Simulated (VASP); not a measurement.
# LiAl16O24 (a cell with a defect) in VASP: a series of runs

LiAl16O24 (a cell with a defect) is run at these levels: PBE, r2SCANh; tasks: single point.

Everything below comes from runs of VASP 6.6.1. Logs are shortened: lines on timing, memory, paths and dates and some standing lists are left out, and cuts for length are marked.

## Step 1: The cell of the first run

The cell holds a defect, 41 atoms: a = 5.181 Å, b = 10.361 Å, c = 10.361 Å, α = 55.29°, β = 55.29°, γ = 55.29°.

## Step 2: Single point, PBE

Input file INCAR:

```
SYSTEM = LiAl16O24
PREC     = Accurate       ! precision mode
ENCUT    = 520            ! plane-wave cutoff, eV
EDIFF    = 1E-6           ! SCF threshold, eV
ISMEAR   = -1             ! smearing method
SIGMA    = 0.01           ! smearing width, eV
LREAL    = Auto         
LASPH    = .True.         ! aspherical terms in the spheres
NELM     = 80             ! most SCF steps
ALGO     = Normal         ! electronic algorithm
ISIF     = 2              ! what is computed and relaxed
LWAVE    = .False.        ! write WAVECAR
LCHARG   = .False.        ! write CHGCAR
GGA      = PE             ! functional
NBANDS   = 124            ! bands
NELECT   = 194.0
```

Input file KPOINTS:

```
regular mesh
0
Gamma
  1 1 1
  0 0 0
```

Input file POSCAR:

```
LiAl16O24
1.0
    2.4039417600      1.3879164200      4.3742070900
   -4.8078835200      2.7758328500      8.7484141900
    0.0000000000     -5.5516656900      8.7484141900
Al O Li
16 24 1
Direct
    0.6249056900      0.3168285750      0.3495794132
    0.8511336581      0.4325484874      0.4239620704
    0.1473353703      0.0754000482      0.0747574032
    0.3751721855      0.1634763157      0.1893711946
    0.6342709249      0.3262846026      0.8148495969
    0.8307955379      0.4331985330      0.9034359717
    0.1414624227      0.0742708146      0.5791662477
    0.3422751603      0.1720587755      0.6874680374
    0.6512722071      0.8233987865      0.3249527063
    0.8504908872      0.9295340750      0.4273039157
    0.1511346515      0.5808199988      0.0738391899
    0.3520551570      0.6790967544      0.1758020506
    0.6472727058      0.8257121603      0.8225225744
    0.8494533004      0.9280587276      0.9270754714
    0.1466126992      0.5784213321      0.5684182520
    0.3455150458      0.6808765299      0.6727370942
    0.4464159359      0.0222018504      0.3849698005
    0.9442203013      0.1355535362      0.2746076411
    0.0643068953      0.3696830474      0.2278092763
    0.7456005782      0.2183826546      0.0344824495
    0.2362329109      0.2845953222      0.4695517933
    0.5513867411      0.4785868050      0.1168490185
    0.4434248484      0.0215324498      0.8824735463
    0.9400692514      0.1283778461      0.7766885171
    0.0421539053      0.3766344434      0.7176472036
    0.7374964861      0.2168140298      0.5413227591
    0.2420847817      0.2880225177      0.9485428525
    0.5467572515      0.4819119639      0.6168598072
    0.4466811440      0.5241292650      0.3760380113
    0.9456689380      0.6309281493      0.2726476366
    0.0539105694      0.8741625814      0.2271317555
    0.7529506505      0.7128817696      0.0356689716
    0.2486076337      0.7882379547      0.4637246854
    0.5527227547      0.9801024280      0.1229651678
    0.4244536504      0.5250183048      0.8781970170
    0.9349150076      0.6314450457      0.7703613708
    0.0521683151      0.8724759187      0.7273711716
    0.7479055859      0.7168398436      0.5329931942
    0.2480986062      0.7866895245      0.9655732268
    0.5515811300      0.9795495030      0.6228857048
    0.9657613587      0.3949902389      0.0820395092
```

Potentials or basis: VASP PAW PBE potentials, release 64 (Al, O, Li_sv).

On the command line:

```bash
$ cat potpaw_PBE.64/Al/POTCAR potpaw_PBE.64/O/POTCAR potpaw_PBE.64/Li_sv/POTCAR > POTCAR
$ mpirun -np 1 vasp_gam > vasp.out
```

OUTCAR:

```text
SYSTEM = LiAl16O24
   PREC = Accurate
   ENCUT = 520
   EDIFF = 1E-6
   ISMEAR = -1
   LREAL = Auto
   LASPH = .True.
   NELM = 80
   ISIF = 2
   GGA = PE
   NELECT = 194.0

 ion  position               nearest neighbor table
   1  0.625  0.317  0.350-  21 1.78  18 1.88  26 1.91  29 1.91  19 2.11  22 2.12  41 2.23   2 2.66
                             8 2.71  12 2.91   4 3.00   2 3.19  10 3.19
   2  0.851  0.433  0.424-  21 1.82  28 1.84  30 1.88  19 1.98  29 1.98  26 2.10   1 2.66  11 2.81
                            15 2.81   7 2.87   5 3.17   1 3.19   9 3.20
   3  0.147  0.075  0.075-  23 1.86  20 1.86  31 1.90  34 1.98  27 2.01  18 2.01   4 2.77  14 2.81
                            10 2.82   6 2.91  41 2.92   4 3.15   8 3.18  12 3.24
   4  0.375  0.163  0.189-  17 1.80  20 1.81  19 1.91  34 1.93  18 2.01  41 2.31  27 2.38   9 2.71
                             3 2.77   5 2.98   1 3.00   3 3.15   7 3.18
   5  0.634  0.326  0.815-  27 1.81  24 1.84  28 1.86  25 2.00  35 2.01  20 2.15   6 2.57   8 2.82
                            16 2.83  41 2.95   4 2.98   2 3.17  14 3.22   6 3.31
   6  0.831  0.433  0.903-  25 1.84  35 1.86  36 1.90  27 1.92  22 1.99  20 2.00  41 2.10   5 2.57
                            15 2.72  11 2.78   3 2.91  13 3.28   5 3.31  16 3.34
   7  0.141  0.074  0.579-  26 1.86  17 1.87  37 1.89  24 1.95  40 1.97  21 2.01   8 2.68  14 2.79
                            10 2.84   2 2.87   4 3.18  16 3.23   8 3.26
   8  0.342  0.172  0.687-  26 1.86  25 1.86  23 1.86  24 1.95  40 1.96  21 2.11   7 2.68   1 2.71
                            13 2.77   5 2.82   3 3.18   7 3.26  15 3.31
   9  0.651  0.823  0.325-  33 1.85  30 1.85  34 1.92  31 1.97  17 1.99  38 2.00  10 2.70   4 2.71
[... 27 lines left out ...]
  29  0.447  0.524  0.376-  15 1.86  12 1.90   1 1.91   2 1.98
  30  0.946  0.631  0.273-   9 1.85   2 1.88  11 1.93  12 1.98
  31  0.054  0.874  0.227-  12 1.87   3 1.90   9 1.97  10 1.98
  32  0.753  0.713  0.036-  12 1.83  11 1.84  13 2.06  14 2.06
  33  0.249  0.788  0.464-  10 1.83   9 1.85  16 2.01  15 2.04
  34  0.553  0.980  0.123-  14 1.88   9 1.92   4 1.93   3 1.98
  35  0.424  0.525  0.878-   6 1.86  11 1.89  16 1.91   5 2.01
  36  0.935  0.631  0.770-  13 1.86   6 1.90  15 1.97  16 2.00
  37  0.052  0.872  0.727-  16 1.85   7 1.89  13 1.97  14 1.98
  38  0.748  0.717  0.533-  15 1.83  16 1.85   9 2.00  10 2.06
  39  0.248  0.787  0.966-  14 1.84  13 1.85  11 1.98  12 2.04
  40  0.552  0.980  0.623-  10 1.87  13 1.89   8 1.96   7 1.97
  41  0.966  0.395  0.082-  22 1.69  27 1.70  19 1.70   6 2.10   1 2.23  18 2.28   4 2.31  11 2.54
                             3 2.92   5 2.95  12 2.97

  LATTYP: Found a base centered monoclinic cell.
 ALAT       =    14.1357249055
 B/A-ratio  =     0.6802457681
 C/A-ratio  =     0.3664920511
 COS(beta)  =    -0.1016821385

  Lattice vectors:

 A1 = (   7.2118252800,  -1.3879164300,  -4.3742071000)
 A2 = (   2.4039417600,   6.9395821100,  -4.3742071000)
 A3 = (   2.4039417600,   1.3879164200,   4.3742070900)

Analysis of symmetry for initial positions (statically):
=====================================================================
 Subroutine PRICEL returns:
 Original cell was already a primitive cell.

 Routine SETGRP: Setting up the symmetry group for a
 base centered monoclinic supercell.

 Subroutine GETGRP returns: Found  1 space group operations
 (whereof  1 operations were pure point group operations)
 out of a pool of  4 trial point group operations.

The static configuration has the point symmetry C_1 .

Analysis of symmetry for dynamics (positions and initial velocities):
=====================================================================
 Subroutine PRICEL returns:
 Original cell was already a primitive cell.

 Routine SETGRP: Setting up the symmetry group for a
 base centered monoclinic supercell.

 Subroutine GETGRP returns: Found  1 space group operations
 (whereof  1 operations were pure point group operations)
 out of a pool of  4 trial point group operations.

The dynamic configuration has the point symmetry C_1 .

 Subroutine INISYM returns: Found  1 space group operations
 (whereof  1 operations are pure point group operations),
 and found     1 'primitive' translations

----------------------------------------------------------------------------------------

                                     Primitive cell

  volume of cell :     350.2659

  direct lattice vectors                    reciprocal lattice vectors
     2.403941760  1.387916420  4.374207090     0.207991728  0.120084080  0.076204287
[... 56 lines left out ...]
                 6           6
[... 33 lines left out ...]
                40          40
                41          41

----------------------------------------------------------------------------------------

 KPOINTS: regular mesh

Automatic generation of k-mesh.
 Grid dimensions read from file:
 generate k-points for:    1    1    1

 Generating k-lattice:

  Cartesian coordinates                     Fractional coordinates (reciprocal lattice)
     0.207991728  0.120084080  0.076204287     1.000000000  0.000000000  0.000000000
    -0.103995864  0.060042040  0.038102144    -0.000000000  1.000000000  0.000000000
    -0.000000000 -0.120084080  0.038102144     0.000000000  0.000000000  1.000000000

  Length of vectors
     0.251967932  0.125983966  0.125983966

  Shift w.r.t. Gamma in fractional coordinates (k-lattice)
     0.000000000  0.000000000  0.000000000

 Subroutine IBZKPT returns following result:
 ===========================================

 Found      1 irreducible k-points:

 Following reciprocal coordinates:
            Coordinates               Weight
  0.000000  0.000000  0.000000      1.000000
   k-points           NKPTS =      1   k-points in BZ     NKDIM =      1   number of bands    NBANDS=    124
   number of dos      NEDOS =    301   number of ions     NIONS =     41
   total plane-waves  NPLWV = 256000
   dimension x,y,z NGX =    40 NGY =   80 NGZ =   80
   dimension x,y,z NGXF=    80 NGYF=  160 NGZF=  160
   ions per type =              16  24   1
   NGX,Y,Z   is equivalent  to a cutoff of  12.84, 12.84, 12.84 a.u.
   NGXF,Y,Z  is equivalent  to a cutoff of  25.67, 25.67, 25.67 a.u.
 SYSTEM =  LiAl16O24
   PREC   = accura    normal or accurate (medium, high low for compatibility)
   ISTART =      0    job   : 0-new  1-cont  2-samecut
   ICHARG =      2    charge: 1-file 2-atom 10-const
   ISPIN  =      1    spin polarized calculation?
   LNONCOLLINEAR =      F non collinear calculations
   LSORBIT =      F    spin-orbit coupling
   LASPH  =      T    aspherical Exc in radial PAW
   ENCUT  =  520.0 eV  38.22 Ry    6.18 a.u.   9.63 19.27 19.27*2*pi/ulx,y,z
   NELM   =     80;   NELMIN=  2; NELMDL= -5     # of ELM steps
   EDIFF  = 0.1E-05   stopping-criterion for ELM
   LREAL  =      T    real-space projection
   EDIFFG = 0.1E-04   stopping-criterion for IOM
   NSW    =      0    number of steps for IOM
   IBRION =     -1    ionic relax: 0-MD 1-quasi-New 2-CG
   NFREE  =      0    steps in history (QN), initial steepest desc. (CG)
   ISIF   =      2    stress and relaxation
   ISYM   =      2    0-nonsym 1-usesym 2-fastsym
   POTIM  = 0.5000    time-step for ionic-motion
   TEBEG  =    0.0;   TEEND  =   0.0 temperature during run
   PSTRESS=    0.0 pullay stress
   NELECT =     194.0000    total number of electrons
   NUPDOWN=      -1.0000    fix difference up-down
   EMIN   =  10.00;   EMAX   =-10.00  energy-range for DOS
   EFERMI =   0.00;   METHOD = LEGACY
   ISMEAR =    -1;   SIGMA  =   0.01  broadening in eV -4-tet -1-fermi 0-gaus
   EFERMI_NEDOS =   21; number of points for ismear=-14 and -15
   IALGO  =     38    algorithm
   IMIX   =      4    mixing-type and parameters
     AMIX     =   0.40;   BMIX     =  1.00
     AMIX_MAG =   1.60;   BMIX_MAG =  1.00
  volume/ion in A,a.u.               =       8.54        57.65
  Fermi-wavevector in a.u.,A,eV,Ry     =   1.344444  2.540631 24.592943  1.807530
  Thomas-Fermi vector in A             =   2.472437
   LORBIT       =      0    0 simple, 1 ext, 2 COOP (PROOUT), +10 PAW based schemes
   GGA     = PE    functional components
   LHFCALC =     F    Hartree Fock is set to
   AEXX    =    0.0000 exact exchange contribution
   IVDW    =     0    specifies the selected vdW correction
   LEPSILON=     F    determine dielectric tensor
   LRPA    =     F    only Hartree local field effects (RPA)
 non-spin polarized calculation
  energy-cutoff  :      520.00
  volume of cell :      350.27
 maximum number of plane-waves:      4692
 NGX is ok and might be reduce to    40
   NGX = 19   NGY = 39   NGZ = 39

 number of electron     194.0000001 magnetization

 Free energy of the ion-electron system (eV)
  ---------------------------------------------------
  ext. energy  EPLUGINS =         0.00000000
  ---------------------------------------------------
  free energy    TOTEN  =      -306.41541774 eV

  energy without entropy =     -306.41541774  energy(sigma->0) =     -306.41541774

 E-fermi :   6.4347     XC(G=0): -11.5679

 val. band max:        6.0920834838   @ k =   0.0000   0.0000   0.0000
 cond. band min:      11.7694824007   @ k =   0.0000   0.0000   0.0000
 fundamental gap:      5.6773989168
 Fermi energy:         6.4346853950

 k-point     1 :       0.0000    0.0000    0.0000
  band No.  band energies     occupation
      1     -36.9372      2.00000
      2     -13.0613      2.00000
      3     -12.0975      2.00000
      4     -12.0444      2.00000
      5     -11.9462      2.00000
      6     -11.9101      2.00000
[... 101 lines left out ...]
    108      15.4484      0.00000
    109      15.5178      0.00000
 [bands above 109 left out]

------------------------ aborting loop because EDIFF is reached ----------------------------------------

  FORCE on cell =-STRESS in cart. coord.  units (eV):
  Direction    XX          YY          ZZ          XY          YZ          ZX
  --------------------------------------------------------------------------------------
  -------------------------------------------------------------------------------------
  Total       -5.2014675      3.2875828      0.5032847     -5.1798355     -5.1318540      2.1839811
  in kB      -23.7924209     15.0379781      2.3021122    -23.6934724    -23.4739966      9.9899112
  external PRESSURE =      -2.1507769 kB  Pullay stress =       0.0000000 kB

 VOLUME and BASIS-vectors are now :
 -----------------------------------------------------------------------------
  energy-cutoff  :      520.00
  volume of cell :      350.27
      direct lattice vectors                 reciprocal lattice vectors
     2.403941760  1.387916420  4.374207090     0.207991728  0.120084080  0.076204287
    -4.807883520  2.775832850  8.748414190    -0.103995864  0.060042040  0.038102144
     0.000000000 -5.551665690  8.748414190    -0.000000000 -0.120084080  0.038102144

 POSITION                                       TOTAL-FORCE (eV/Angst)
 -----------------------------------------------------------------------------------
     -0.02104     -0.19397      8.56348        -0.016391      0.088504     -0.216688
     -0.03357      0.02829     11.21614         0.019186     -0.044092     -0.065181
     -0.00833     -0.00124      1.95811        -0.146201      0.027342      0.046319
      0.11592     -0.07683      4.72794         0.051329     -0.067108     -0.034717
     -0.04399     -2.73775     12.75755         0.055568     -0.036629     -0.099716
     -0.08558     -2.66001     15.32750         0.098412     -0.154496     -0.198533
[... 33 lines left out ...]
     -3.38359      0.02656     16.43150         0.026990     -0.005926     -0.019412
      0.42257      1.98137      8.39769        -0.390419      0.952694      1.257203
 -----------------------------------------------------------------------------------
    total drift:                                0.003951      0.005273     -0.002268

  FREE ENERGIE OF THE ION-ELECTRON SYSTEM (eV)
  ---------------------------------------------------
  free  energy   TOTEN  =      -306.4154177448 eV

  energy  without entropy=     -306.4154177448  energy(sigma->0) =     -306.41541774
```

It took 2.7 min on 1 thread of Intel Xeon Platinum 8259CL at 2.50GHz (Skylake/Cascade Lake), shared host; peak memory 0.5 GiB.

Results:

| Item | Value |
| --- | --- |
| Free energy | -306.4154 eV |
| Largest force | 1.625 eV/Å |

Forces in eV/Å, atoms in the order of the input:
```
Al  -0.016  0.089 -0.217
Al   0.019 -0.044 -0.065
Al  -0.146  0.027  0.046
Al   0.051 -0.067 -0.035
Al   0.056 -0.037 -0.100
Al   0.098 -0.154 -0.199
Al  -0.001 -0.030 -0.051
Al   0.026  0.034 -0.039
Al   0.013 -0.036 -0.019
Al   0.002  0.030 -0.003
Al  -0.019  0.020  0.133
Al  -0.033 -0.041  0.086
Al   0.019 -0.020 -0.047
Al  -0.015 -0.035 -0.027
Al   0.009 -0.060 -0.034
Al   0.027 -0.045 -0.023
O    0.011 -0.025  0.002
O   -0.056  0.151 -0.055
O    0.072 -0.021  0.194
O   -0.043  0.034 -0.176
O    0.008 -0.052 -0.017
O    0.029 -0.115 -0.012
O   -0.013 -0.040 -0.020
O    0.019 -0.017 -0.058
O    0.021 -0.022 -0.060
O    0.018  0.038 -0.069
O    0.083  0.022 -0.143
O    0.005 -0.034 -0.032
O    0.020 -0.023 -0.029
O    0.005 -0.028  0.019
O   -0.030 -0.004  0.024
O    0.045 -0.053 -0.018
O   -0.003 -0.035  0.000
O    0.023 -0.029 -0.014
O   -0.027 -0.086 -0.049
O    0.045 -0.126 -0.063
O    0.013 -0.034 -0.028
O    0.006 -0.037 -0.026
O    0.020 -0.041 -0.015
O    0.027 -0.006 -0.019
Li  -0.390  0.953  1.257
```

Caveat: the k points lie up to 1.22 Å⁻¹ apart; the cell carries a net charge on a neutralising background, which shifts energy and pressure; the cell is charged against a uniform background, so pressure and absolute levels hang on convention; the cutoff is under 1.25 times the usual one of these potentials, so pressure, stress and relaxed cells hold a basis-set (Pulay) error.

(Continued in part 2 of 2.)
